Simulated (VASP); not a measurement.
# ScTaPb2O6 (Fm-3m) in VASP: a series of runs

One crystal, ScTaPb2O6, is run at these levels: LDA, PBEsol; tasks: relaxation of cell and atoms.

All numbers are computed with VASP 6.6.1; they aren't measurements. Logs are shortened: lines on timing, memory, paths and dates and some standing lists are left out, and cuts for length are marked.

### Step 1. Starting point

The structure is cubic, space group Fm-3m (No. 225). Conventional cell: a = 8.211 Å, b = 8.211 Å, c = 8.211 Å, α = 90.00°, β = 90.00°, γ = 90.00°. Around Sc (site symmetry m-3m) lie 6 O at 2.10 Å. Ta (site symmetry m-3m) is surrounded by 6 O at 2.00 Å. Pb (site symmetry -43m) is surrounded by 12 O at 2.90 Å. O (site symmetry 4mm) has 1 Ta at 2.00 Å and 1 Sc at 2.10 Å as nearest neighbours.

The cell comes from a database or a generator and needn't be the stable form of this composition.

### Step 2. Relaxation of cell and atoms, LDA

Contents of INCAR:

```
SYSTEM = ScTaPb2O6
PREC     = Accurate       ! precision mode
ENCUT    = 600            ! plane-wave cutoff, eV
EDIFF    = 1E-6           ! SCF threshold, eV
ISMEAR   = 0              ! smearing method
SIGMA    = 0.03           ! smearing width, eV
LREAL    = .FALSE.        ! projectors in reciprocal space
LASPH    = .TRUE.         ! aspherical terms in the spheres
NELM     = 80             ! most SCF steps
ALGO     = Normal         ! electronic algorithm
ISIF     = 3              ! what is computed and relaxed
LWAVE    = .FALSE.        ! write WAVECAR
LCHARG   = .FALSE.        ! write CHGCAR
IBRION   = 2              ! ionic algorithm
NSW      = 90             ! ionic steps
EDIFFG   = -0.01          ! ionic threshold
KPAR     = 2
```

Contents of KPOINTS:

```
Automatic mesh
0
G
  6 6 6
  0 0 0
```

Contents of POSCAR:

```
ScTaPb2O6
1.0
    0.0000000000      4.1052560000      4.1052560000
    4.1052560000      0.0000000000      4.1052560000
    4.1052560000      4.1052560000      0.0000000000
Sc Ta Pb O
1 1 2 6
Direct
    0.0000000000      0.0000000000      0.0000000000
    0.5000000000      0.5000000000      0.5000000000
    0.2500000000      0.2500000000      0.2500000000
    0.7500000000      0.7500000000      0.7500000000
    0.2561800000      0.2561800000      0.7438200000
    0.7438200000      0.7438200000      0.2561800000
    0.7438200000      0.2561800000      0.7438200000
    0.2561800000      0.7438200000      0.2561800000
    0.2561800000      0.7438200000      0.7438200000
    0.7438200000      0.2561800000      0.2561800000
```

Potentials or basis: VASP PAW LDA potentials, release 64 (Sc_sv, Ta_pv, Pb_d, O).

The run is started by

```sh
cat potpaw_LDA.64/Sc_sv/POTCAR potpaw_LDA.64/Ta_pv/POTCAR potpaw_LDA.64/Pb_d/POTCAR potpaw_LDA.64/O/POTCAR > POTCAR
mpirun -np 2 vasp_std > vasp.out
```

OUTCAR:

```text
SYSTEM = ScTaPb2O6
   PREC = Accurate
   ENCUT = 600
   EDIFF = 1E-6
   ISMEAR = 0
   LREAL = .FALSE.
   LASPH = .TRUE.
   NELM = 80
   ISIF = 3
   IBRION = 2
   NSW = 90
   EDIFFG = -0.01

 ion  position               nearest neighbor table
   1  0.000  0.000  0.000-   5 2.10   6 2.10   7 2.10   8 2.10   9 2.10  10 2.10   4 3.56   4 3.56
                             4 3.56   3 3.56   3 3.56   3 3.56   4 3.56   3 3.56
   2  0.500  0.500  0.500-   5 2.00   6 2.00   7 2.00   8 2.00   9 2.00  10 2.00   3 3.56   3 3.56
                             3 3.56   4 3.56   4 3.56   4 3.56   4 3.56   3 3.56
   3  0.250  0.250  0.250-   5 2.90   5 2.90  10 2.90   8 2.90   7 2.90   9 2.90   6 2.90   8 2.90
                             9 2.90   6 2.90   7 2.90  10 2.90   1 3.56   1 3.56   2 3.56   1 3.56
   4  0.750  0.750  0.750-   6 2.90   6 2.90   9 2.90   5 2.90   7 2.90  10 2.90   5 2.90   8 2.90
                            10 2.90   8 2.90   7 2.90   9 2.90   2 3.56   2 3.56   2 3.56   1 3.56
   5  0.256  0.256  0.744-   2 2.00   1 2.10   3 2.90   3 2.90   4 2.90   4 2.90
   6  0.744  0.744  0.256-   2 2.00   1 2.10   4 2.90   4 2.90   3 2.90   3 2.90
   7  0.744  0.256  0.744-   2 2.00   1 2.10   3 2.90   3 2.90   4 2.90   4 2.90
   8  0.256  0.744  0.256-   2 2.00   1 2.10   3 2.90   3 2.90   4 2.90   4 2.90
   9  0.256  0.744  0.744-   2 2.00   1 2.10   3 2.90   3 2.90   4 2.90   4 2.90
  10  0.744  0.256  0.256-   2 2.00   1 2.10   3 2.90   3 2.90   4 2.90   4 2.90

  LATTYP: Found a face centered cubic cell.
 ALAT       =     8.2105120000

  Lattice vectors:

 A1 = (   0.0000000000,   4.1052560000,   4.1052560000)
 A2 = (   4.1052560000,   0.0000000000,   4.1052560000)
 A3 = (   4.1052560000,   4.1052560000,   0.0000000000)

Analysis of symmetry for initial positions (statically):
=====================================================================
 Subroutine PRICEL returns:
 Original cell was already a primitive cell.

 Routine SETGRP: Setting up the symmetry group for a
 face centered cubic supercell.

 Subroutine GETGRP returns: Found 48 space group operations
 (whereof 48 operations were pure point group operations)
 out of a pool of 48 trial point group operations.

The static configuration has the point symmetry O_h .

Analysis of symmetry for dynamics (positions and initial velocities):
=====================================================================
 Subroutine PRICEL returns:
 Original cell was already a primitive cell.

 Routine SETGRP: Setting up the symmetry group for a
 face centered cubic supercell.

 Subroutine GETGRP returns: Found 48 space group operations
 (whereof 48 operations were pure point group operations)
 out of a pool of 48 trial point group operations.

The dynamic configuration has the point symmetry O_h .

 Subroutine INISYM returns: Found 48 space group operations
 (whereof 48 operations are pure point group operations),
 and found     1 'primitive' translations

----------------------------------------------------------------------------------------

                                     Primitive cell

  volume of cell :     138.3728

  direct lattice vectors                    reciprocal lattice vectors
     0.000000000  4.105256000  4.105256000    -0.121795084  0.121795084  0.121795084
     4.105256000  0.000000000  4.105256000     0.121795084 -0.121795084  0.121795084
     4.105256000  4.105256000  0.000000000     0.121795084  0.121795084 -0.121795084

  length of vectors
     5.805708712  5.805708712  5.805708712     0.210955274  0.210955274  0.210955274

  position of ions in fractional coordinates (direct lattice)
     0.000000000  0.000000000  0.000000000
     0.500000000  0.500000000  0.500000000
     0.250000000  0.250000000  0.250000000
     0.750000000  0.750000000  0.750000000
     0.256180000  0.256180000  0.743820000
     0.743820000  0.743820000  0.256180000
     0.743820000  0.256180000  0.743820000
     0.256180000  0.743820000  0.256180000
     0.256180000  0.743820000  0.743820000
     0.743820000  0.256180000  0.256180000

  ion indices of the primitive-cell ions
   primitive index   ion index
                 1           1
                 2           2
                 3           3
                 4           4
                 5           5
                 6           6
                 7           7
                 8           8
                 9           9
                10          10

----------------------------------------------------------------------------------------

 KPOINTS: Automatic mesh

Automatic generation of k-mesh.
 Grid dimensions read from file:
 generate k-points for:    6    6    6

 Generating k-lattice:

  Cartesian coordinates                     Fractional coordinates (reciprocal lattice)
    -0.020299181  0.020299181  0.020299181     0.166666667  0.000000000  0.000000000
     0.020299181 -0.020299181  0.020299181     0.000000000  0.166666667  0.000000000
     0.020299181  0.020299181 -0.020299181     0.000000000  0.000000000  0.166666667

  Length of vectors
     0.035159212  0.035159212  0.035159212

  Shift w.r.t. Gamma in fractional coordinates (k-lattice)
     0.000000000  0.000000000  0.000000000

 Subroutine IBZKPT returns following result:
 ===========================================

 Found     16 irreducible k-points:

 Following reciprocal coordinates:
            Coordinates               Weight
  0.000000  0.000000  0.000000      1.000000
  0.166667  0.000000  0.000000      8.000000
  0.333333  0.000000  0.000000      8.000000
  0.500000  0.000000  0.000000      4.000000
  0.166667  0.166667  0.000000      6.000000
  0.333333  0.166667  0.000000     24.000000
[... 8 lines left out ...]
 -0.333333  0.333333  0.166667     24.000000
 -0.333333  0.500000  0.166667     12.000000
   k-points           NKPTS =     16   k-points in BZ     NKDIM =     16   number of bands    NBANDS=     51
   number of dos      NEDOS =    301   number of ions     NIONS =     10
   total plane-waves  NPLWV = 110592
   dimension x,y,z NGX =    48 NGY =   48 NGZ =   48
   dimension x,y,z NGXF=    96 NGYF=   96 NGZF=   96
   ions per type =               1   1   2   6
   NGX,Y,Z   is equivalent  to a cutoff of  13.74, 13.74, 13.74 a.u.
   NGXF,Y,Z  is equivalent  to a cutoff of  27.49, 27.49, 27.49 a.u.
 SYSTEM =  ScTaPb2O6
   PREC   = accura    normal or accurate (medium, high low for compatibility)
   ISTART =      0    job   : 0-new  1-cont  2-samecut
   ICHARG =      2    charge: 1-file 2-atom 10-const
   ISPIN  =      1    spin polarized calculation?
   LNONCOLLINEAR =      F non collinear calculations
   LSORBIT =      F    spin-orbit coupling
   LASPH  =      T    aspherical Exc in radial PAW
   ENCUT  =  600.0 eV  44.10 Ry    6.64 a.u.  11.60 11.60 11.60*2*pi/ulx,y,z
   NELM   =     80;   NELMIN=  2; NELMDL= -5     # of ELM steps
   EDIFF  = 0.1E-05   stopping-criterion for ELM
   LREAL  =      F    real-space projection
   EDIFFG = -.1E-01   stopping-criterion for IOM
   NSW    =     90    number of steps for IOM
   IBRION =      2    ionic relax: 0-MD 1-quasi-New 2-CG
   NFREE  =      1    steps in history (QN), initial steepest desc. (CG)
   ISIF   =      3    stress and relaxation
   ISYM   =      2    0-nonsym 1-usesym 2-fastsym
   POTIM  = 0.5000    time-step for ionic-motion
   TEBEG  =    0.0;   TEEND  =   0.0 temperature during run
   PSTRESS=    0.0 pullay stress
   NELECT =      86.0000    total number of electrons
   NUPDOWN=      -1.0000    fix difference up-down
   EMIN   =  10.00;   EMAX   =-10.00  energy-range for DOS
   EFERMI =   0.00;   METHOD = LEGACY
   ISMEAR =     0;   SIGMA  =   0.03  broadening in eV -4-tet -1-fermi 0-gaus
   EFERMI_NEDOS =   21; number of points for ismear=-14 and -15
   IALGO  =     38    algorithm
   IMIX   =      4    mixing-type and parameters
     AMIX     =   0.40;   BMIX     =  1.00
     AMIX_MAG =   1.60;   BMIX_MAG =  1.00
  volume/ion in A,a.u.               =      13.84        93.38
  Fermi-wavevector in a.u.,A,eV,Ry     =   1.397089  2.640115 26.556636  1.951858
  Thomas-Fermi vector in A             =   2.520379
   LORBIT       =      0    0 simple, 1 ext, 2 COOP (PROOUT), +10 PAW based schemes
   GGA     = CA    functional components
   LHFCALC =     F    Hartree Fock is set to
   AEXX    =    0.0000 exact exchange contribution
   IVDW    =     0    specifies the selected vdW correction
   LEPSILON=     F    determine dielectric tensor
   LRPA    =     F    only Hartree local field effects (RPA)
 conjugate gradient relaxation of ions
 non-spin polarized calculation
 Gauss-broadening in eV      SIGMA  =   0.03
  energy-cutoff  :      600.00
  volume of cell :      138.37
 maximum number of plane-waves:      4651
 NGX is ok and might be reduce to    48
   NGX = 23   NGY = 23   NGZ = 23

--------------------------------------- Ionic step        1  -------------------------------------------

 number of electron      86.0000009 magnetization

 Free energy of the ion-electron system (eV)
  ---------------------------------------------------
  ext. energy  EPLUGINS =         0.00000000
  ---------------------------------------------------
  free energy    TOTEN  =       -86.24130952 eV

  energy without entropy =      -86.24130952  energy(sigma->0) =      -86.24130952

------------------------ aborting loop because EDIFF is reached ----------------------------------------

  FORCE on cell =-STRESS in cart. coord.  units (eV):
  Direction    XX          YY          ZZ          XY          YZ          ZX
  --------------------------------------------------------------------------------------
  -------------------------------------------------------------------------------------
  Total       -8.8514517     -8.8514517     -8.8514517     -0.0000000      0.0000000     -0.0000000
  in kB     -102.4883155   -102.4883155   -102.4883155     -0.0000000      0.0000000     -0.0000000
  external PRESSURE =    -102.4883155 kB  Pullay stress =       0.0000000 kB
[... 205 lines left out ...]
  energy  without entropy=      -86.5121092870  energy(sigma->0) =      -86.51210929

--------------------------------------- Ionic step        6  -------------------------------------------

 number of electron      86.0000014 magnetization

 Free energy of the ion-electron system (eV)
  ---------------------------------------------------
  ext. energy  EPLUGINS =         0.00000000
  ---------------------------------------------------
  free energy    TOTEN  =       -86.52064752 eV

  energy without entropy =      -86.52064752  energy(sigma->0) =      -86.52064752

 E-fermi :   4.9236     XC(G=0): -11.8727

 val. band max:        4.6922546929   @ k =   0.5000   0.5000   0.0000
 cond. band min:       7.1917733360   @ k =   0.5000   0.5000   0.0000
 fundamental gap:      2.4995186431
 Fermi energy:         4.9236004140

 k-point     1 :       0.0000    0.0000    0.0000
  band No.  band energies     occupation
      1     -41.6135      2.00000
      2     -29.0295      2.00000
      3     -29.0295      2.00000
      4     -29.0295      2.00000
      5     -20.8048      2.00000
      6     -20.8048      2.00000
[... 890 lines left out ...]
  FREE ENERGIE OF THE ION-ELECTRON SYSTEM (eV)
  ---------------------------------------------------
  free  energy   TOTEN  =       -86.5206475181 eV

  energy  without entropy=      -86.5206475181  energy(sigma->0) =      -86.52064752

 reached required accuracy - stopping structural energy minimisation
```

It took 3 min on 2 MPI ranks of Intel Xeon 6975P-C (Granite Rapids), shared host; peak memory 0.35 GiB.

What came out:

```yaml
Free_energy: -86.5206 eV
Relaxed_volume: 13.00 Å³/atom
Relaxed_cell: a = 5.686 Å, b = 5.686 Å, c = 5.686 Å, α = 60.00°, β = 60.00°, γ = 60.00°
Space_group_after_relaxing_to_0.05_Å: Fm-3m (No. 225)
Energy_gained_by_relaxing: 27.9 meV/atom
Ionic_steps: 6
Pressure_after_relaxing: 0.1 GPa
Largest_force_after_relaxing: 0.005 eV/Å
Band_gap_on_the_k_mesh: 2.50 eV, direct
```

Forces on the atoms (eV/Å):
```
Sc   0.000  0.000  0.000
Ta   0.000  0.000  0.000
Pb   0.000  0.000  0.000
Pb   0.000  0.000  0.000
O    0.000  0.000 -0.005
O    0.000  0.000  0.005
O    0.000  0.005  0.000
O    0.000 -0.005  0.000
O    0.005  0.000  0.000
O   -0.005  0.000  0.000
```

Step by step:
| step | energy change (eV) | largest force (eV/Å) | pressure (GPa) | volume (Å³) |
| --- | --- | --- | --- | --- |
| 1 | 0.0000 | 0.1844 | -10.25 | 138.37 |
| 2 | 0.2145 | 1.5004 | 16.96 | 121.39 |
| 3 | -0.2636 | 0.4434 | -0.41 | 130.75 |
| 4 | -0.2637 | 0.4580 | -0.23 | 130.60 |
| 5 | -0.2708 | 0.3337 | 0.28 | 129.49 |
| 6 | -0.2793 | 0.0052 | 0.05 | 129.96 |

Final structure:
```
CELL_PARAMETERS angstrom
0.00000 4.02033 4.02033
4.02033 0.00000 4.02033
4.02033 4.02033 0.00000
ATOMIC_POSITIONS crystal
Sc 0.00000 0.00000 0.00000
Ta 0.50000 0.50000 0.50000
Pb 0.25000 0.25000 0.25000
Pb 0.75000 0.75000 0.75000
O 0.25527 0.25527 0.74473
O 0.74473 0.74473 0.25527
O 0.74473 0.25527 0.74473
O 0.25527 0.74473 0.25527
O 0.25527 0.74473 0.74473
O 0.74473 0.25527 0.25527
```

Levels at points of the mesh, in eV from the valence-band top:
```
           k point  band 41  band 42  band 43  band 44  band 45  band 46
(0.00, 0.00, 0.00)    -0.21    -0.21    -0.21     3.10     3.10     3.10
(0.50, 0.00, 0.00)    -0.95    -0.89    -0.70     3.04     3.36     4.48
(0.50, 0.50, 0.00)    -0.71    -0.18     0.00     2.50     3.32     4.53
```

Caveat: spin-orbit coupling is left out, which as a rule narrows the gap of such compounds by several tenths of an eV. Expect the measured gap to be larger: semilocal functionals such as LDA lack the derivative discontinuity.

[end of part 1 of 2]
